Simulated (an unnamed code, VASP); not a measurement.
**NdPtC2: VASP beside the unnamed code**

Wanted: the spread between two codes on one cell, functional and k mesh. The cell is invented: As first built, before any earlier steps moved the atoms (in the runner's words): it takes the NdRhC2 structure with some of its atoms replaced by other elements, volume scaled by an estimate. It may not be a known or stable phase. The cell is taken from a series of VASP runs on this material, whose earlier steps may have relaxed, scaled or displaced it; both programs get it as it stands.

Main program and level: unnamed code; plane waves, with VASP 6.6.1 beside it; single point at r2SCAN, DFT+U.

In doubt: a part-filled 4f shell, where there is one, can sit in one of many states, so energies may not be the lowest and differences between runs may mislead; derivatives with an open 4f shell can jump between states, which bears on forces and vibrations.

### Step 1. The structure

It takes space group Amm2 (No. 38, orthorhombic). Conventional cell: a = 3.872 Å, b = 4.690 Å, c = 6.589 Å, α = 90.00°, β = 90.00°, γ = 90.00°. Nearest to Pt lie 4 C at 2.09 to 2.14 Å and 6 Nd at 3.13 to 3.20 Å. Nd has 8 C at 2.86 to 2.87 Å and 6 Pt at 3.13 to 3.20 Å nearest. Nearest to C lie 1 C at 1.37 Å and 2 Pt at 2.09 to 2.14 Å and 4 Nd at 2.86 to 2.87 Å. As first built, before any earlier steps moved the atoms (in the runner's words): sites of the NdRhC2 structure (space group 38) filled with other elements, volume scaled by an estimate. Farther neighbours are not listed.

### Step 2. VASP: single point, r2SCAN, DFT+U

With cell and atoms fixed, the geometry can't cause a difference; cores, projectors, grids and the points listed under the comparison can.

Lines of VASP's logs that name or quote its potential files are left out.

Input file INCAR:

```
SYSTEM = NdPtC2
PREC = Accurate
ENCUT = 480
EDIFF = 1E-07
NELM = 150
ISMEAR = 0
SIGMA = 0.05
LREAL = .FALSE.
ALGO = Normal
METAGGA = R2SCAN
LASPH = .TRUE.
NBANDS = 24
ISPIN = 2
MAGMOM = 0 3 0 0
LDAU = .TRUE.
LDAUTYPE = 2
LDAUL = -1 3 -1
LDAUU = 0 7 0
LDAUJ = 0 0 0
LDAUPRINT = 1
LMAXMIX = 6
AMIX = 0.2
BMIX = 1E-04
AMIX_MAG = 0.8
BMIX_MAG = 1E-04
LORBIT = 11
LWAVE = .FALSE.
LCHARG = .TRUE.
KPAR = 4
```

Input file POSCAR:

```
NdPtC2
1.0
    3.8724711367      0.0000000000      0.0000000000
    0.0000000000      2.3448906366      3.2942688241
    0.0000000000     -2.3448906366      3.2942688241
Pt Nd C
1 1 2
Direct
    0.5000000000      0.6455251766      0.6455251766
    0.0000000000      0.0318703562      0.0318703562
    0.5000000000      0.1916776608      0.4829258064
    0.5000000000      0.4829258064      0.1916776608
```

Input file KPOINTS:

```
Automatic mesh
0
Gamma
5 5 5
0 0 0
```

PAW data sets: Pt, Nd and C (PBE family, release 64).

Launch:

```sh
> mpirun -np 4 vasp_std
```

Numbers of over 12 decimals in the logs are rounded to 6 here.

Output:

```text
[banner, memory and clock lines left out]
running    4 mpi-ranks, on    1 nodes
 distrk:  each k-point on    1 cores,    4 groups
 distr:  one band on    1 cores,    1 groups

 POSCAR found type information on POSCAR PtNdC
 POSCAR found :  3 types and       4 ions
|                                                                             |
|               ----> ADVICE to this user running VASP <----                  |
|                                                                             |
|     You enforced a specific xc type in the INCAR file but a different       |
|     [... a line on the potential file left out ...]
|     I HOPE YOU KNOW WHAT YOU ARE DOING!                                     |
|                                                                             |

 LDA part: xc-table for (None), standard interpolation
 POSCAR, INCAR and KPOINTS ok, starting setup
 FFT: planning ... GRIDC
 FFT: planning ... GRID_SOFT
 FFT: planning ... GRID
 WAVECAR not read
 entering main loop
       N       E                     dE             d eps       ncg     rms          rms(c)
DAV:   1     0.103422729624E+03    0.10342E+03   -0.13269E+04  3672   0.296E+03
DAV:   2    -0.972135318596E+02   -0.20064E+03   -0.18327E+03  4560   0.447E+02
DAV:   3    -0.114860057916E+03   -0.17647E+02   -0.17153E+02  4600   0.147E+02
DAV:   4    -0.115725626794E+03   -0.86557E+00   -0.85687E+00  4728   0.195E+01
DAV:   5    -0.115804584390E+03   -0.78958E-01   -0.78622E-01  3832   0.503E+00    0.486E+01
DAV:   6    -0.124369304888E+03   -0.85647E+01   -0.19426E+02  4320   0.111E+02    0.111E+02
DAV:   7    -0.963377227681E+02    0.28032E+02   -0.56774E+01  4792   0.280E+02    0.568E+01
DAV:   8    -0.957928809545E+02    0.54484E+00   -0.84007E+00  4664   0.221E+01    0.383E+01
DAV:   9    -0.101815535433E+03   -0.60227E+01   -0.15420E+01  4704   0.458E+01    0.323E+01
DAV:  10    -0.102745477055E+03   -0.92994E+00   -0.58999E-01  4712   0.201E+01    0.322E+01
DAV:  11    -0.103746548728E+03   -0.10011E+01   -0.11421E+00  4672   0.240E+01    0.223E+01
DAV:  12    -0.104196493517E+03   -0.44994E+00   -0.41606E-01  4632   0.272E+01    0.180E+01
DAV:  13    -0.104700789643E+03   -0.50430E+00   -0.13855E-01  4472   0.656E+00    0.158E+01
DAV:  14    -0.105022929722E+03   -0.32214E+00   -0.12204E-01  4664   0.836E+00    0.965E+00
[...]
DAV:  38    -0.105136106411E+03   -0.14610E-03   -0.14329E-04  4952   0.523E-01    0.106E-01
DAV:  39    -0.105136057740E+03    0.48671E-04   -0.96221E-04  4912   0.230E+00    0.764E-02
DAV:  40    -0.105136183870E+03   -0.12613E-03   -0.14637E-04  4560   0.284E-01    0.627E-02
DAV:  41    -0.105136193029E+03   -0.91591E-05   -0.38063E-05  5008   0.381E-01    0.221E-02
DAV:  42    -0.105136194622E+03   -0.15937E-05   -0.12767E-05  4560   0.798E-02    0.126E-02
DAV:  43    -0.105136193782E+03    0.84071E-06   -0.25686E-06  4752   0.332E-02    0.739E-03
DAV:  44    -0.105136192695E+03    0.10865E-05   -0.29615E-06  4720   0.881E-02    0.473E-03
DAV:  45    -0.105136192639E+03    0.55814E-07   -0.62595E-07  3608   0.164E-02
   1 F= -.10513619E+03 E0= -.10513512E+03  d E =-.214598E-02  mag=     3.2075
```

Parts of OUTCAR (step 2):

```text
ion  position               nearest neighbor table
   1  0.500  0.646  0.646-   3 2.09   4 2.09   3 2.14   4 2.14   2 3.13   2 3.13   2 3.13   2 3.13
                             2 3.20   2 3.20
   2  0.000  0.032  0.032-   1 3.13   1 3.13   1 3.13   1 3.13   1 3.20   1 3.20
   3  0.500  0.192  0.483-   4 1.37   1 2.09   1 2.14
   4  0.500  0.483  0.192-   3 1.37   1 2.09   1 2.14

  LATTYP: Found a base centered orthorhombic cell.
 ALAT       =     4.6897812732
 B/A-ratio  =     1.4048709874
 C/A-ratio  =     0.8257253188

 Subroutine GETGRP returns: Found  4 space group operations
 (whereof  4 operations were pure point group operations)

The static configuration has the point symmetry C_2v.

 Found     27 irreducible k-points:

   k-points           NKPTS =     27   k-points in BZ     NKDIM =     27   number of bands    NBANDS=     24

   dimension x,y,z NGX =    28 NGY =   30 NGZ =   30
   dimension x,y,z NGXF=    56 NGYF=   60 NGZF=   60

   ENCUT  =  480.0 eV  35.28 Ry    5.94 a.u.   6.92  7.22  7.22*2*pi/ulx,y,z

   NELECT =      32.0000    total number of electrons

 k-points in reciprocal lattice and weights: Automatic mesh
   0.00000000  0.00000000  0.00000000       0.008
   0.20000000  0.00000000  0.00000000       0.016
   0.40000000  0.00000000  0.00000000       0.016
   0.00000000  0.20000000 -0.00000000       0.032
   0.20000000  0.20000000 -0.00000000       0.064
   0.40000000  0.20000000 -0.00000000       0.064
   0.00000000  0.40000000 -0.00000000       0.032
   0.20000000  0.40000000 -0.00000000       0.064
   0.40000000  0.40000000 -0.00000000       0.064
[...]
0.20000000 -0.40000000  0.40000000       0.032
   0.40000000 -0.40000000  0.40000000       0.032

atom =   2  type =  2  l = 3

 onsite density matrix

spin component  1

  0.3636  0.0000  0.4699  0.0000  0.0000  0.0000  0.0000
  0.0000  0.9838  0.0000  0.0000  0.0000  0.0000  0.0000
  0.4699  0.0000  0.6253  0.0000  0.0000  0.0000  0.0000
  0.0000  0.0000  0.0000  0.0032  0.0000 -0.0001  0.0000
  0.0000  0.0000  0.0000  0.0000  0.6038  0.0000 -0.4724
  0.0000  0.0000  0.0000 -0.0001  0.0000  0.0032  0.0000
  0.0000  0.0000  0.0000  0.0000 -0.4724  0.0000  0.3939

spin component  2

  0.0038  0.0000 -0.0010  0.0000  0.0000  0.0000  0.0000
  0.0000  0.0042  0.0000  0.0000  0.0000  0.0000  0.0000
 -0.0010  0.0000  0.0019  0.0000  0.0000  0.0000  0.0000
  0.0000  0.0000  0.0000  0.0025  0.0000 -0.0002  0.0000
  0.0000  0.0000  0.0000  0.0000  0.0064  0.0000  0.0033
  0.0000  0.0000  0.0000 -0.0002  0.0000  0.0029  0.0000
  0.0000  0.0000  0.0000  0.0000  0.0033  0.0000  0.0050

 occupancies and eigenvectors

  o =  0.0014  v =  0.0000  0.0000  0.0000  0.0000  0.0000  0.0000  0.0000 -0.3956  0.0000 -0.9184  0.0000  0.0000  0.0000  0.0000      0.0000  0.0000  0.0000  0.0000  0.0000  0.0000  0.0000  0.0000  0.0000  0.0000  0.0000  0.0000  0.0000  0.0000
  o =  0.0023  v =  0.0000  0.0000  0.0000  0.0000  0.0000  0.0000  0.0000  0.0000  0.0000  0.0000  0.0000  0.6283  0.0000 -0.7780      0.0000  0.0000  0.0000  0.0000  0.0000  0.0000  0.0000  0.0000  0.0000  0.0000  0.0000  0.0000  0.0000  0.0000
  o =  0.0024  v =  0.0000  0.0000  0.0000  0.0000  0.0000  0.0000  0.0000  0.0000  0.0000  0.0000 -0.9228  0.0000 -0.3852  0.0000      0.0000  0.0000  0.0000  0.0000  0.0000  0.0000  0.0000  0.0000  0.0000  0.0000  0.0000  0.0000  0.0000  0.0000
  o =  0.0030  v =  0.0000  0.0000  0.0000  0.0000  0.0000  0.0000  0.0000  0.0000  0.0000  0.0000 -0.3852  0.0000  0.9228  0.0000      0.0000  0.0000  0.0000  0.0000  0.0000  0.0000  0.0000  0.0000  0.0000  0.0000  0.0000  0.0000  0.0000  0.0000
  o =  0.0031  v =  0.0000  0.0000  0.0000 -0.5967 -0.0000 -0.8025 -0.0000  0.0000  0.0000  0.0000  0.0000  0.0000  0.0000  0.0000      0.0000  0.0000  0.0000  0.0000  0.0000  0.0000  0.0000  0.0000  0.0000  0.0000  0.0000  0.0000  0.0000  0.0000
  o =  0.0033  v =  0.0000  0.0000  0.0000 -0.8025  0.0000  0.5967  0.0000  0.0000  0.0000  0.0000  0.0000  0.0000  0.0000  0.0000      0.0000  0.0000  0.0000  0.0000  0.0000  0.0000  0.0000  0.0000  0.0000  0.0000  0.0000  0.0000  0.0000  0.0000
  o =  0.0042  v =  0.0000  0.0000  0.0000  0.0000  0.0000  0.0000  0.0000  0.0000  1.0000  0.0000  0.0000  0.0000  0.0000  0.0000      0.0000  0.0000  0.0000  0.0000  0.0000  0.0000  0.0000  0.0000  0.0000  0.0000  0.0000  0.0000  0.0000  0.0000
  o =  0.0042  v =  0.0000  0.0000  0.0000  0.0000  0.0000  0.0000  0.0000 -0.9184  0.0000  0.3956  0.0000  0.0000  0.0000  0.0000      0.0000  0.0000  0.0000  0.0000  0.0000  0.0000  0.0000  0.0000  0.0000  0.0000  0.0000  0.0000  0.0000  0.0000
  o =  0.0068  v = -0.7963  0.0000  0.6049  0.0000  0.0000  0.0000  0.0000  0.0000  0.0000  0.0000  0.0000  0.0000  0.0000  0.0000      0.0000  0.0000  0.0000  0.0000  0.0000  0.0000  0.0000  0.0000  0.0000  0.0000  0.0000  0.0000  0.0000  0.0000
  o =  0.0091  v =  0.0000  0.0000  0.0000  0.0000  0.0000  0.0000  0.0000  0.0000  0.0000  0.0000  0.0000 -0.7780 -0.0000 -0.6283      0.0000  0.0000  0.0000  0.0000  0.0000  0.0000  0.0000  0.0000  0.0000  0.0000  0.0000  0.0000  0.0000  0.0000
  o =  0.0149  v =  0.0000  0.0000  0.0000  0.0000 -0.6258  0.0000 -0.7800  0.0000  0.0000  0.0000  0.0000  0.0000  0.0000  0.0000      0.0000  0.0000  0.0000  0.0000  0.0000  0.0000  0.0000  0.0000  0.0000  0.0000  0.0000  0.0000  0.0000  0.0000
  o =  0.9822  v = -0.6049  0.0000 -0.7963  0.0000  0.0000  0.0000  0.0000  0.0000  0.0000  0.0000  0.0000  0.0000  0.0000  0.0000      0.0000  0.0000  0.0000  0.0000  0.0000  0.0000  0.0000  0.0000  0.0000  0.0000  0.0000  0.0000  0.0000  0.0000
  o =  0.9828  v =  0.0000  0.0000  0.0000  0.0000 -0.7800  0.0000  0.6258  0.0000  0.0000  0.0000  0.0000  0.0000  0.0000  0.0000      0.0000  0.0000  0.0000  0.0000  0.0000  0.0000  0.0000  0.0000  0.0000  0.0000  0.0000  0.0000  0.0000  0.0000
  o =  0.9838  v =  0.0000 -1.0000  0.0000  0.0000  0.0000  0.0000  0.0000  0.0000  0.0000  0.0000  0.0000  0.0000  0.0000  0.0000      0.0000  0.0000  0.0000  0.0000  0.0000  0.0000  0.0000  0.0000  0.0000  0.0000  0.0000  0.0000  0.0000  0.0000

 average (electrostatic) potential at core
       1 -72.5874       2 -62.0485       3 -50.0252       4 -50.0252

 E-fermi :   8.1741

 spin component 1
 k-point     1 :       0.0000    0.0000    0.0000
  band No.  band energies     occupation
    ...
     13       3.2590      1.00000
     14       3.5526      1.00000
     15       4.1800      1.00000
     16       5.9457      1.00000
     17       6.3287      1.00000
     18       8.3931      0.00000
     19       8.9063      0.00000
     20       9.1367      0.00000
     21       9.9223      0.00000
     22       9.9849      0.00000
    ...

 k-point     2 :       0.2000    0.0000    0.0000
  band No.  band energies     occupation
    ...
     13       3.4691      1.00000
     14       3.5636      1.00000
     15       4.0858      1.00000
     16       5.5848      1.00000
     17       6.5425      1.00000
     18       8.4772      0.00000
     19       8.9058      0.00000
     20       8.9718      0.00000
     21       9.8559      0.00000
     22      10.0424      0.00000
    ...

 k-point     3 :       0.4000    0.0000    0.0000
  band No.  band energies     occupation
    ...
     14       3.4538      1.00000
     15       4.8224      1.00000
     16       5.4208      1.00000
     17       6.8621      1.00000
     18       7.5503      1.00000
     19       8.8415      0.00000
     20       8.9210      0.00000
     21      10.1090      0.00000
     22      10.1706      0.00000
     23      10.1911      0.00000
    ...

 k-point     4 :       0.0000    0.2000   -0.0000
  band No.  band energies     occupation
    ...
     13       2.8928      1.00000
     14       3.6549      1.00000
     15       4.4567      1.00000
     16       4.7014      1.00000
     17       6.0526      1.00000
     18       8.2804      0.00132
     19       9.3697      0.00000
     20       9.3853      0.00000
     21      10.0149      0.00000
     22      10.0972      0.00000
    ...

 k-point     5 :       0.2000    0.2000   -0.0000
  band No.  band energies     occupation
    ...
     14       3.6004      1.00000
     15       4.3393      1.00000
     16       4.6901      1.00000
     17       6.2314      1.00000
     18       8.1596      0.65866
     19       9.1179      0.00000
     20       9.6571      0.00000
     21       9.9268      0.00000
     22      10.1459      0.00000
     23      10.2784      0.00000
    ...

 k-point     6 :       0.4000    0.2000   -0.0000
  band No.  band energies     occupation
    ...
     14       3.8602      1.00000
     15       4.3855      1.00000
     16       4.7747      1.00000
     17       6.6276      1.00000
     18       7.1173      1.00000
     19       9.5149      0.00000
     20       9.6285      0.00000
     21      10.0805      0.00000
     22      10.2180      0.00000
     23      10.2394      0.00000
    ...

  Total        0.1095152     -0.2218600      0.0074396      0.0000000      0.0000000      0.0000000
  in kB        2.9328188     -5.9414123      0.1992321      0.0000000      0.0000000      0.0000000
  external PRESSURE =      -0.9364538 kB  Pullay stress =       0.0000000 kB

  energy-cutoff  :      480.00
  volume of cell :       59.83
      direct lattice vectors                 reciprocal lattice vectors
     3.872471137  0.000000000  0.000000000     0.258233042  0.000000000  0.000000000
     0.000000000  2.344890637  3.294268824     0.000000000  0.213229561  0.151778749
     0.000000000 -2.344890637  3.294268824     0.000000000 -0.213229561  0.151778749

 POSITION                                       TOTAL-FORCE (eV/Angst)
 -----------------------------------------------------------------------------------
      1.93624      0.00000      4.25307         0.000000      0.000000      0.025070
      0.00000      0.00000      0.20998         0.000000      0.000000      0.033693
      1.93624     -0.68295      2.22233         0.000000      0.111258     -0.029381
      1.93624      0.68295      2.22233         0.000000     -0.111258     -0.029381
 -----------------------------------------------------------------------------------
    total drift:                                0.000000     -0.000000     -0.000435

  FREE ENERGIE OF THE ION-ELECTRON SYSTEM (eV)
  ---------------------------------------------------
  free  energy   TOTEN  =      -105.1361926394 eV

  energy  without entropy=     -105.1340466593  energy(sigma->0) =     -105.13511965

 total charge
# of ion       s       p       d       f       tot
--------------------------------------------------
    1        0.737   0.838   8.099   0.000   9.674
    2        1.989   5.325   0.545   3.000  10.859
    3        0.877   1.563   0.000   0.000   2.439
    4        0.877   1.563   0.000   0.000   2.439
--------------------------------------------------
tot          4.479   9.288   8.644   3.000  25.411

 magnetization (x)
# of ion       s       p       d       f       tot
--------------------------------------------------
    1       -0.004   0.006   0.005   0.000   0.007
    2       -0.023  -0.238   0.078   2.948   2.765
    3       -0.001   0.003   0.000   0.000   0.002
    4       -0.001   0.003   0.000   0.000   0.002
--------------------------------------------------
tot         -0.029  -0.226   0.083   2.948   2.776

[... 6 further parts left out ...]
```

The cell holds one magnetic atom, so no antiferromagnetic order fits into it. DFT+U on an f shell has many metastable occupations, and no search among them was made.

(Continued in part 2 of 2.)

[Lines on the potential files, build, host, timing and source positions are cut from VASP's logs without a mark.]

[Logs are printed without paths, hosts, clocks, repeated set-up lines and the standing remarks that a program may print on its own settings, such as how far it seeks lower states.]

[Hosts, paths, dates, database ids (printed as entryN), source tags and the programs' standing remarks are cut or masked in the printed files.]
